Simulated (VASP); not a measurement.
# CaC2 (R-3m) in VASP: further runs, part 2 of 2

VASP 6.6.1. Earlier steps stand in the parts before.

### Step 5. Relaxation of cell and atoms, PBEsol, target pressure 3 GPa, at which the enthalpy is minimised

This run uses another cell than the first one, of 16.44 Å³/atom.

Input file INCAR:

```
SYSTEM = CaC2
PREC     = Accurate       ! precision mode
ENCUT    = 600            ! plane-wave cutoff, eV
EDIFF    = 1E-6           ! SCF threshold, eV
ISMEAR   = 0              ! smearing method
SIGMA    = 0.01           ! smearing width, eV
LREAL    = .FALSE.        ! projectors in reciprocal space
LASPH    = .TRUE.         ! aspherical terms in the spheres
NELM     = 100            ! most SCF steps
ALGO     = Normal         ! electronic algorithm
ISIF     = 3              ! what is computed and relaxed
LWAVE    = .FALSE.        ! write WAVECAR
LCHARG   = .FALSE.        ! write CHGCAR
GGA      = PS             ! functional
IBRION   = 2              ! ionic algorithm
NSW      = 80             ! ionic steps
EDIFFG   = -0.001         ! ionic threshold
PSTRESS  = 30.0
```

Input file KPOINTS:

```
Automatic mesh
0
G
  9 9 9
  0 0 0
```

Input file POSCAR:

```
CaC2
1.0
    1.9120563318      1.1039262379      3.8949385048
   -1.9120563318      1.1039262379      3.8949385048
    0.0000000000     -2.2078524758      3.8949385048
Ca C
1 2
Direct
    0.0000000000      0.0000000000      0.0000000000
    0.5536105359      0.5536105359      0.5536105359
    0.4463894641      0.4463894641      0.4463894641
```

Potentials or basis: VASP PAW PBE potentials, release 64 (Ca_sv, C).

Command:

```console
$ cat potpaw_PBE.64/Ca_sv/POTCAR potpaw_PBE.64/C/POTCAR > POTCAR
$ mpirun -np 1 vasp_std > vasp.out
```

OUTCAR:

```text
SYSTEM = CaC2
   PREC = Accurate
   ENCUT = 600
   EDIFF = 1E-6
   ISMEAR = 0
   LREAL = .FALSE.
   LASPH = .TRUE.
   NELM = 100
   ISIF = 3
   GGA = PS
   IBRION = 2
   NSW = 80
   EDIFFG = -0.001
   PSTRESS = 30.0

 ion  position               nearest neighbor table
   1  0.000  0.000  0.000-   2 2.57   2 2.57   3 2.57   3 2.57   2 2.57   3 2.57
   2  0.554  0.554  0.554-   3 1.25   1 2.57   1 2.57   1 2.57
   3  0.446  0.446  0.446-   2 1.25   1 2.57   1 2.57   1 2.57

  LATTYP: Found a trigonal (rhomboedric) cell.
 ALAT       =     4.4771819832
 COS(alpha) =     0.6352276871

  Lattice vectors:

 A1 = (   1.9120563318,   1.1039262379,   3.8949385048)
 A2 = (  -1.9120563318,   1.1039262379,   3.8949385048)
 A3 = (   0.0000000000,  -2.2078524758,   3.8949385048)

Analysis of symmetry for initial positions (statically):
=====================================================================
 Subroutine PRICEL returns:
 Original cell was already a primitive cell.

 Routine SETGRP: Setting up the symmetry group for a
 trigonal (rhombohedral) supercell.

 Subroutine GETGRP returns: Found 12 space group operations
 (whereof 12 operations were pure point group operations)
 out of a pool of 12 trial point group operations.

The static configuration has the point symmetry D_3d.

Analysis of symmetry for dynamics (positions and initial velocities):
[... 281 lines left out ...]
 number of electron      18.0000000 magnetization

------------------------ aborting loop because EDIFF is reached ----------------------------------------
[... 73 lines left out ...]
--------------------------------------- Ionic step       18  -------------------------------------------

 number of electron      18.0000000 magnetization

 Free energy of the ion-electron system (eV)
  ---------------------------------------------------
  ext. energy  EPLUGINS =         0.00000000
  ---------------------------------------------------
  free energy    TOTEN  =       -21.03134697 eV

  energy without entropy =      -21.03134697  energy(sigma->0) =      -21.03134697

 E-fermi :   1.6299     XC(G=0):  -9.5918

 val. band max:        1.4698033654   @ k =   0.4444   0.4444   0.4444
 cond. band min:       4.0103435630   @ k =   0.4444   0.4444   0.0000
 fundamental gap:      2.5405401976
 Fermi energy:         1.6299216102

 k-point     1 :       0.0000    0.0000    0.0000
  band No.  band energies     occupation
      1     -37.1359      2.00000
      2     -18.3228      2.00000
      3     -18.1541      2.00000
      4     -18.1541      2.00000
      5     -11.3029      2.00000
      6      -1.5545      2.00000
      7      -1.3534      2.00000
      8       0.6027      2.00000
      9       0.6027      2.00000
     10       4.3854      0.00000
     11       4.3854      0.00000
     12       5.7811      0.00000
     13       7.1604      0.00000
[... 354 lines left out ...]
  band No.  band energies     occupation
      1     -37.1152      2.00000
      2     -18.3727      2.00000
      3     -18.3230      2.00000
      4     -18.2085      2.00000
      5     -10.9550      2.00000
      6      -2.3515      2.00000
      7      -0.8044      2.00000
      8      -0.0346      2.00000
      9       0.0673      2.00000
     10       4.0103      0.00000
     11       5.3993      0.00000
     12       6.4322      0.00000
     13       8.7340      0.00000

 [... further k-points ...]
[... 5 lines left out ...]
  --------------------------------------------------------------------------------------
  -------------------------------------------------------------------------------------
  Total        0.8840434      0.8840434      0.8836695      0.0000000      0.0000000      0.0000000
  in kB       29.9631388     29.9631388     29.9504644      0.0000000      0.0000000      0.0000000
  external PRESSURE =      -0.0410860 kB  Pullay stress =      30.0000000 kB
[... 22 lines left out ...]
  energy  without entropy=      -21.0313469741  energy(sigma->0) =      -21.03134697

  enthalpy is  TOTEN    =       -20.1462159761 eV   P V=        0.8851309980

 reached required accuracy - stopping structural energy minimisation
```

OSZICAR:

```text
N       E                     dE             d eps       ncg     rms          rms(c)
DAV:   1     0.130730746676E+03    0.13073E+03   -0.96482E+03  2210   0.145E+03
DAV:   2    -0.150801630141E+02   -0.14581E+03   -0.14104E+03  2603   0.323E+02
[... 102 lines left out ...]
DAV:   1    -0.210313327406E+02   -0.28800E-04   -0.39069E-06  2195   0.218E-02    0.180E-03
DAV:   2    -0.210313326536E+02    0.87038E-07   -0.18286E-07  1150   0.430E-03
  17 F= -.20146216E+02 E0= -.20146216E+02  d E =-.186382E-06
       N       E                     dE             d eps       ncg     rms          rms(c)
DAV:   1    -0.210313469971E+02   -0.14256E-04   -0.62785E-07  1150   0.908E-03    0.875E-04
DAV:   2    -0.210313469741E+02    0.23013E-07   -0.58623E-08  1150   0.276E-03
  18 F= -.20146216E+02 E0= -.20146216E+02  d E =-.111418E-06
```

CONTCAR:

```text
CaC2
   1.00000000000000
     1.8841296182834872    1.0878027423368253    3.8440117068286526
    -1.8841296182834872    1.0878027423368253    3.8440117068286526
     0.0000000000000000   -2.1756054846736506    3.8440117068286526
  Ca              C
     1     2
Direct
     0.0000000000000000    0.0000000000000000    0.0000000000000000
     0.5542679958731793    0.5542679958731793    0.5542679958731793
     0.4457320041268207    0.4457320041268207    0.4457320041268207

  0.00000000E+00  0.00000000E+00  0.00000000E+00
  0.00000000E+00  0.00000000E+00  0.00000000E+00
  0.00000000E+00  0.00000000E+00  0.00000000E+00
```

Run time: 2.8 min. Hardware: 1 thread of Intel Xeon 6975P-C (Granite Rapids), shared host; peak memory 0.25 GiB.

What came out:

- Free energy: -21.0313 eV
- Relaxed volume: 15.76 Å³/atom
- Relaxed cell: a = 4.417 Å, b = 4.417 Å, c = 4.417 Å, α = 50.50°, β = 50.50°, γ = 50.50°
- Space group after relaxing (to 0.1 Å): R-3m (No. 166)
- Energy change on relaxing (the run minimises the enthalpy): +6.5 meV/atom
- Ionic steps: 18
- Pressure after relaxing: 3.0 GPa
- Band gap on the k mesh: 2.54 eV (least direct gap 3.78 eV)

Step by step:
```
step  energy change (eV)  largest force (eV/Å)  pressure (GPa)  volume (Å³)
   1              0.0000                0.1230            0.31        49.33
   2              0.0176                0.1489            3.00        47.38
   3              0.0197                0.1499            3.17        47.27
   4              0.0302                1.2467            1.54        47.25
   5              0.0196                0.0021            2.99        47.27
   6              0.0196                0.0037            3.00        47.27
   7              0.0196                0.0033            3.00        47.27
   8              0.0195                0.0011            2.99        47.27
   9              0.0195                0.0004            3.00        47.27
  10              0.0195                0.0000            2.99        47.27
  11              0.0195                0.0014            2.98        47.27
  12              0.0195                0.0013            2.99        47.27
  13              0.0195                0.0009            2.99        47.27
  14              0.0197                0.0108            2.99        47.26
  15              0.0196                0.0036            2.99        47.27
  16              0.0195                0.0032            3.00        47.27
  17              0.0195                0.0018            3.00        47.27
  18              0.0195                0.0004            3.00        47.27
```

Final structure:
```cif
data_structure
_symmetry_space_group_name_H-M 'P 1'
_symmetry_Int_Tables_number 1
_cell_length_a 4.4170
_cell_length_b 4.4170
_cell_length_c 4.4170
_cell_angle_alpha 50.500
_cell_angle_beta 50.500
_cell_angle_gamma 50.500
_cell_volume 47.27
loop_
_atom_site_label
_atom_site_type_symbol
_atom_site_fract_x
_atom_site_fract_y
_atom_site_fract_z
_atom_site_occupancy
Ca1 Ca 0.00000 0.00000 0.00000 1
C1 C 0.55427 0.55427 0.55427 1
C2 C 0.44573 0.44573 0.44573 1
```

Caveat: the cell is relaxed towards a set pressure, so the run minimises the enthalpy, not the energy; the PAW data sets were made with another functional, which shifts forces and pressure a little.

### Step 6. Summary

| task | cell | cutoff (eV) | gap on the mesh (eV) | pressure (GPa) | largest force (eV/Å) |
| --- | --- | --- | --- | --- | --- |
| single point | a = 4.359 Å, angles 50.4°, 3 atoms, atomic positions A | 520 | 2.46 | 6.5 | 0.13 |
| relaxation of cell and atoms | relaxed to 6 GPa from a = 4.477 Å, angles 50.6°, 3 atoms, atomic positions B | 600 | 2.46 | 6.0 | - |
| single point | a = 4.414 Å, angles 50.5°, 3 atoms, atomic positions C | 520 | 2.54 | 3.4 | 0.13 |
| relaxation of cell and atoms | relaxed to 3 GPa from a = 4.477 Å, angles 50.6°, 3 atoms, atomic positions B | 600 | 2.54 | 3.0 | - |

Alike in all rows: level PBEsol; potentials or basis VASP PAW PBE potentials, release 64 (Ca_sv, C); no spin polarisation; k mesh 9 × 9 × 9; smearing gaussian 0.01 eV.

Caveats: the PAW data sets were made with another functional, which shifts forces and pressure a little; the cell stands under pressure (at least some runs); the cell is relaxed towards a set pressure, so the run minimises the enthalpy, not the energy (at least some runs).

Total energies depend on the potentials used, so only differences within one code and one set of settings carry meaning.
